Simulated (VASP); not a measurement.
# TlIn (R-3m) in VASP: a series of runs

Runs on TlIn. Level: PBEsol. Tasks: single point.

Program: VASP 6.6.1. These are calculated values, not measurements. Logs are shortened: lines on timing, memory, paths and dates and some standing lists are left out, and cuts for length are marked.

### Step 1. The undisturbed crystal

It takes space group R-3m (No. 166, trigonal). The conventional cell has a = 3.413 Å, b = 3.413 Å, c = 16.726 Å, α = 90.00°, β = 90.00°, γ = 120.00°. Around Tl (site symmetry -3m) lie 6 Tl at 3.41 Å and 6 In at 3.41 Å. Around In (site symmetry -3m) lie 6 In at 3.41 Å and 6 Tl at 3.41 Å.

The cell comes from a database or a generator and needn't be the stable form of this composition.

### Step 2. Single point, PBEsol (strained and moved within a subgroup)

Input file INCAR:

```
PREC = Accurate
ENCUT = 520
EDIFF = 1E-7
ISMEAR = 0
SIGMA = 0.1
LREAL = F
LASPH = T
NELM = 100
ALGO = Normal
ISIF = 2
LWAVE = F
LCHARG = F
GGA = PS
NBANDS = 20
```

Input file KPOINTS:

```
regular mesh
0
Gamma
  15 15 15
```

Input file POSCAR:

```
TlIn
1.0
    1.6623361457      0.9597502212      5.5987312210
   -1.6623361457      0.9597502212      5.5987312210
    0.0000000000     -1.9195004424      5.5987312210
Tl In
1 1
Direct
    0.5017935849      0.5017935849      0.5017935849
   -0.0017935849     -0.0017935849     -0.0017935849
```

Potentials or basis: VASP PAW PBE potentials, release 64 (Tl_d, In_d).

Command:

```bash
cat potpaw_PBE.64/Tl_d/POTCAR potpaw_PBE.64/In_d/POTCAR > POTCAR
mpirun -np 1 vasp_std > vasp.out
```

OUTCAR:

```text
PREC = Accurate
   ENCUT = 520
   EDIFF = 1E-7
   ISMEAR = 0
   LREAL = F
   LASPH = T
   NELM = 100
   ISIF = 2
   GGA = PS

 ion  position               nearest neighbor table
   1  0.502  0.502  0.502-   2 3.34   2 3.34   2 3.34   2 3.44   2 3.44   2 3.44
   2  0.998  0.998  0.998-   1 3.34   1 3.34   1 3.34   1 3.44   1 3.44   1 3.44

  LATTYP: Found a trigonal (rhomboedric) cell.
 ALAT       =     5.9186377853
 COS(alpha) =     0.8422300938

  Lattice vectors:

 A1 = (   1.6623361457,   0.9597502212,   5.5987312210)
 A2 = (  -1.6623361457,   0.9597502212,   5.5987312210)
 A3 = (   0.0000000000,  -1.9195004424,   5.5987312210)

Analysis of symmetry for initial positions (statically):
=====================================================================
 Subroutine PRICEL returns:
 Original cell was already a primitive cell.

 Routine SETGRP: Setting up the symmetry group for a
 trigonal (rhombohedral) supercell.

 Subroutine GETGRP returns: Found  6 space group operations
 (whereof  6 operations were pure point group operations)
 out of a pool of 12 trial point group operations.

The static configuration has the point symmetry C_3v.

Analysis of symmetry for dynamics (positions and initial velocities):
=====================================================================
 Subroutine PRICEL returns:
 Original cell was already a primitive cell.

 Routine SETGRP: Setting up the symmetry group for a
 trigonal (rhombohedral) supercell.

 Subroutine GETGRP returns: Found  6 space group operations
 (whereof  6 operations were pure point group operations)
 out of a pool of 12 trial point group operations.

The dynamic configuration has the point symmetry C_3v.

 Subroutine INISYM returns: Found  6 space group operations
 (whereof  6 operations are pure point group operations),
 and found     1 'primitive' translations

----------------------------------------------------------------------------------------

                                     Primitive cell

  volume of cell :      53.5942

  direct lattice vectors                    reciprocal lattice vectors
     1.662336146  0.959750221  5.598731221     0.300781524  0.173656294  0.059537299
    -1.662336146  0.959750221  5.598731221    -0.300781524  0.173656294  0.059537299
     0.000000000 -1.919500442  5.598731221     0.000000000 -0.347312588  0.059537299

  length of vectors
     5.918637785  5.918637785  5.918637785     0.352378665  0.352378665  0.352378665

  position of ions in fractional coordinates (direct lattice)
     0.501793585  0.501793585  0.501793585
     0.998206415  0.998206415  0.998206415

  ion indices of the primitive-cell ions
   primitive index   ion index
                 1           1
                 2           2

----------------------------------------------------------------------------------------

 KPOINTS: regular mesh

Automatic generation of k-mesh.
 Grid dimensions read from file:
 generate k-points for:   15   15   15

 Generating k-lattice:

  Cartesian coordinates                     Fractional coordinates (reciprocal lattice)
     0.020052102  0.011577086  0.003969153     0.066666667  0.000000000  0.000000000
    -0.020052102  0.011577086  0.003969153     0.000000000  0.066666667  0.000000000
     0.000000000 -0.023154173  0.003969153     0.000000000  0.000000000  0.066666667

  Length of vectors
     0.023491911  0.023491911  0.023491911

  Shift w.r.t. Gamma in fractional coordinates (k-lattice)
     0.000000000  0.000000000  0.000000000

 Subroutine IBZKPT returns following result:
 ===========================================

 Found    344 irreducible k-points:

 Following reciprocal coordinates:
            Coordinates               Weight
  0.000000  0.000000  0.000000      1.000000
  0.066667  0.000000  0.000000      6.000000
  0.133333  0.000000  0.000000      6.000000
  0.200000  0.000000  0.000000      6.000000
  0.266667  0.000000  0.000000      6.000000
  0.333333  0.000000  0.000000      6.000000
[... 16 lines left out ...]
  0.133333  0.133333  0.000000      6.000000
  0.200000  0.133333  0.000000     12.000000
 [... further k-points ...]
   k-points           NKPTS =    344   k-points in BZ     NKDIM =    344   number of bands    NBANDS=     20
   number of dos      NEDOS =    301   number of ions     NIONS =      2
   total plane-waves  NPLWV = 110592
   dimension x,y,z NGX =    48 NGY =   48 NGZ =   48
   dimension x,y,z NGXF=    96 NGYF=   96 NGZF=   96
   ions per type =               1   1
   NGX,Y,Z   is equivalent  to a cutoff of  13.48, 13.48, 13.48 a.u.
   NGXF,Y,Z  is equivalent  to a cutoff of  26.97, 26.97, 26.97 a.u.
 SYSTEM =  unknown system
   PREC   = accura    normal or accurate (medium, high low for compatibility)
   ISTART =      0    job   : 0-new  1-cont  2-samecut
   ICHARG =      2    charge: 1-file 2-atom 10-const
   ISPIN  =      1    spin polarized calculation?
   LNONCOLLINEAR =      F non collinear calculations
   LSORBIT =      F    spin-orbit coupling
   LASPH  =      T    aspherical Exc in radial PAW
   ENCUT  =  520.0 eV  38.22 Ry    6.18 a.u.  11.00 11.00 11.00*2*pi/ulx,y,z
   NELM   =    100;   NELMIN=  2; NELMDL= -5     # of ELM steps
   EDIFF  = 0.1E-06   stopping-criterion for ELM
   LREAL  =      F    real-space projection
   EDIFFG = 0.1E-05   stopping-criterion for IOM
   NSW    =      0    number of steps for IOM
   IBRION =     -1    ionic relax: 0-MD 1-quasi-New 2-CG
   NFREE  =      0    steps in history (QN), initial steepest desc. (CG)
   ISIF   =      2    stress and relaxation
   ISYM   =      2    0-nonsym 1-usesym 2-fastsym
   POTIM  = 0.5000    time-step for ionic-motion
   TEBEG  =    0.0;   TEEND  =   0.0 temperature during run
   PSTRESS=    0.0 pullay stress
   NELECT =      26.0000    total number of electrons
   NUPDOWN=      -1.0000    fix difference up-down
   EMIN   =  10.00;   EMAX   =-10.00  energy-range for DOS
   EFERMI =   0.00;   METHOD = LEGACY
   ISMEAR =     0;   SIGMA  =   0.10  broadening in eV -4-tet -1-fermi 0-gaus
   EFERMI_NEDOS =   21; number of points for ismear=-14 and -15
   IALGO  =     38    algorithm
   IMIX   =      4    mixing-type and parameters
     AMIX     =   0.40;   BMIX     =  1.00
     AMIX_MAG =   1.60;   BMIX_MAG =  1.00
  volume/ion in A,a.u.               =      26.80       180.84
  Fermi-wavevector in a.u.,A,eV,Ry     =   1.286352  2.430854 22.513595  1.654703
  Thomas-Fermi vector in A             =   2.418432
   LORBIT       =      0    0 simple, 1 ext, 2 COOP (PROOUT), +10 PAW based schemes
   GGA     = PS    functional components
   LHFCALC =     F    Hartree Fock is set to
   AEXX    =    0.0000 exact exchange contribution
   IVDW    =     0    specifies the selected vdW correction
   LEPSILON=     F    determine dielectric tensor
   LRPA    =     F    only Hartree local field effects (RPA)
 non-spin polarized calculation
 Gauss-broadening in eV      SIGMA  =   0.10
  energy-cutoff  :      520.00
  volume of cell :       53.59
 maximum number of plane-waves:      1461
 NGX is ok and might be reduce to    48
   NGX = 21   NGY = 21   NGZ = 21

 number of electron      26.0000002 magnetization

 Free energy of the ion-electron system (eV)
  ---------------------------------------------------
  ext. energy  EPLUGINS =         0.00000000
  ---------------------------------------------------
  free energy    TOTEN  =        -5.57742393 eV

  energy without entropy =       -5.57388013  energy(sigma->0) =       -5.57565203

 E-fermi :   7.0656     XC(G=0): -10.4925

 val. band max:        7.0637456512   @ k =  -0.3333  -0.4667   0.2667
 cond. band min:       7.0728726891   @ k =   0.3333   0.3333   0.1333
 fundamental gap:      0.0091270379
 Fermi energy:         7.0655890247

 k-point     1 :       0.0000    0.0000    0.0000
  band No.  band energies     occupation
      1      -7.5067      2.00000
      2      -7.4155      2.00000
      3      -7.4155      2.00000
      4      -7.2547      2.00000
      5      -7.2547      2.00000
      6      -4.6958      2.00000
[... 12 lines left out ...]
     19      18.0115      0.00000
     20      18.4960      0.00000

 k-point     2 :       0.0667    0.0000    0.0000
  band No.  band energies     occupation
      1      -7.4981      2.00000
      2      -7.4183      2.00000
      3      -7.4028      2.00000
      4      -7.2631      2.00000
      5      -7.2563      2.00000
      6      -4.6740      2.00000
[... 12 lines left out ...]
     19      17.5992      0.00000
     20      18.2064      0.00000

 k-point     3 :       0.1333    0.0000    0.0000
  band No.  band energies     occupation
      1      -7.4813      2.00000
      2      -7.4191      2.00000
      3      -7.3667      2.00000
      4      -7.2866      2.00000
      5      -7.2607      2.00000
      6      -4.6293      2.00000
[... 12 lines left out ...]
     19      17.0736      0.00000
     20      17.9205      0.00000

 k-point     4 :       0.2000    0.0000    0.0000
  band No.  band energies     occupation
      1      -7.4841      2.00000
      2      -7.3937      2.00000
      3      -7.3208      2.00000
      4      -7.3132      2.00000
      5      -7.2671      2.00000
      6      -4.6303      2.00000
[... 12 lines left out ...]
     19      16.6315      0.00000
     20      17.9219      0.00000

 k-point     5 :       0.2667    0.0000    0.0000
  band No.  band energies     occupation
      1      -7.5051      2.00000
      2      -7.3599      2.00000
      3      -7.3479      2.00000
      4      -7.2757      2.00000
      5      -7.2495      2.00000
      6      -4.6795      2.00000
[... 12 lines left out ...]
     19      16.2216      0.00000
     20      17.5883      0.00000
[... 353 lines left out ...]
      6      -4.5955      2.00000
[... 12 lines left out ...]
     19      17.5389      0.00000
     20      18.5852      0.00000

 k-point    22 :      -0.0667    0.0667    0.0000
  band No.  band energies     occupation
      1      -7.4832      2.00000
      2      -7.4242      2.00000
      3      -7.3768      2.00000
      4      -7.2786      2.00000
      5      -7.2600      2.00000
      6      -4.6365      2.00000
[... 12 lines left out ...]
     19      17.5286      0.00000
     20      18.5448      0.00000

 k-point    23 :       0.1333    0.1333    0.0000
  band No.  band energies     occupation
      1      -7.4807      2.00000
      2      -7.4196      2.00000
      3      -7.3667      2.00000
      4      -7.2861      2.00000
      5      -7.2617      2.00000
      6      -4.6281      2.00000
[... 12 lines left out ...]
     19      17.4541      0.00000
     20      18.2703      0.00000

 k-point    24 :       0.2000    0.1333    0.0000
  band No.  band energies     occupation
      1      -7.4669      2.00000
      2      -7.4236      2.00000
      3      -7.3299      2.00000
      4      -7.3069      2.00000
      5      -7.2669      2.00000
      6      -4.5937      2.00000
[... 12 lines left out ...]
     19      17.3741      0.00000
     20      18.8025      0.00000

 [... further k-points ...]
[... 5 lines left out ...]
  --------------------------------------------------------------------------------------
  -------------------------------------------------------------------------------------
  Total        0.2494461      0.2494461     -0.1374034      0.0000000      0.0000000      0.0000000
  in kB        7.4570885      7.4570885     -4.1076186      0.0000000      0.0000000      0.0000000
  external PRESSURE =       3.6021861 kB  Pullay stress =       0.0000000 kB

 VOLUME and BASIS-vectors are now :
 -----------------------------------------------------------------------------
  energy-cutoff  :      520.00
  volume of cell :       53.59
      direct lattice vectors                 reciprocal lattice vectors
     1.662336146  0.959750221  5.598731221     0.300781524  0.173656294  0.059537299
    -1.662336146  0.959750221  5.598731221    -0.300781524  0.173656294  0.059537299
     0.000000000 -1.919500442  5.598731221     0.000000000 -0.347312588  0.059537299

 POSITION                                       TOTAL-FORCE (eV/Angst)
 -----------------------------------------------------------------------------------
      0.00000      0.00000      8.42822         0.000000     -0.000000     -0.145180
      0.00000      0.00000     16.76607         0.000000      0.000000      0.145180
 -----------------------------------------------------------------------------------
    total drift:                                0.000000      0.000000     -0.000111

  FREE ENERGIE OF THE ION-ELECTRON SYSTEM (eV)
  ---------------------------------------------------
  free  energy   TOTEN  =        -5.5774239334 eV

  energy  without entropy=       -5.5738801299  energy(sigma->0) =       -5.57565203
```

Run time: 7.9 min. Hardware: 1 thread of Intel Xeon Platinum 8488C (Sapphire Rapids), shared host; peak memory 0.59 GiB.

Results:

| Item | Value |
| --- | --- |
| Free energy | -5.5774 eV |
| Pressure | 0.4 GPa |
| Largest force | 0.145 eV/Å |
| Band gap on the k mesh | none (metal or under the smearing width) |

Forces in eV/Å, atoms in the order of the input:
```
Tl   0.000  0.000 -0.145
In   0.000  0.000  0.145
```

Stress tensor (GPa, compression positive):
```
 0.75  0.00  0.00
 0.00  0.75  0.00
 0.00  0.00 -0.41
```

Caveat: the PAW data sets were made with another functional, which shifts forces and pressure a little. Spin-orbit coupling is left out, which matters for the levels of Tl.

### Step 3. Single point, PBEsol (Tl replaced by Ga, lengths x 0.952, strained and moved within the space group)

Input file INCAR:

```
  PREC = Accurate
  ENCUT = 520
  EDIFF = 1E-6
  ISMEAR = 0
  SIGMA = 0.1
  LREAL = F
  LASPH = T
  NELM = 100
  ALGO = Normal
  ISIF = 2
  LWAVE = F
  LCHARG = F
  GGA = PS
  NBANDS = 20
```

Input file KPOINTS:

```
Automatic mesh
0
Gamma
  15 15 15
```

Input file POSCAR:

```
InGa
1.0
    1.6906351476      0.9760886575      5.6035418617
   -1.6906351476      0.9760886575      5.6035418617
    0.0000000000     -1.9521773151      5.6035418617
Ga In
1 1
Direct
    0.5000000000      0.5000000000      0.5000000000
    0.0000000000      0.0000000000      0.0000000000
```

Potentials or basis: VASP PAW PBE potentials, release 64 (Ga_d, In_d).

Command:

```bash
cat potpaw_PBE.64/Ga_d/POTCAR potpaw_PBE.64/In_d/POTCAR > POTCAR
mpirun -np 1 vasp_std > vasp.out
```

Run time: 8 min. Hardware: 1 thread of Intel Xeon Platinum 8488C (Sapphire Rapids), shared host; peak memory 0.61 GiB.

The run converged. Its results:

| Quantity | Value |
| --- | --- |
| Free energy | -5.9080 eV |
| Pressure | -6.7 GPa |
| Band gap on the k mesh | none (metal or under the smearing width) |

Stress tensor (GPa, compression positive):
```
-6.40  0.00  0.00
 0.00 -6.40  0.00
 0.00  0.00 -7.20
```

Levels at points of the mesh, in eV from the Fermi level:
```tsv
k point	band 9	band 10	band 11	band 12	band 13	band 14	band 15	band 16	band 17	band 18
(0.00, 0.00, 0.00)	-14.21	-14.21	-8.84	-4.64	-2.79	7.37	7.37	8.98	9.83	9.83
```

Caveat: the PAW data sets were made with another functional, which shifts forces and pressure a little.

(Part 1 of 2 ends here.)
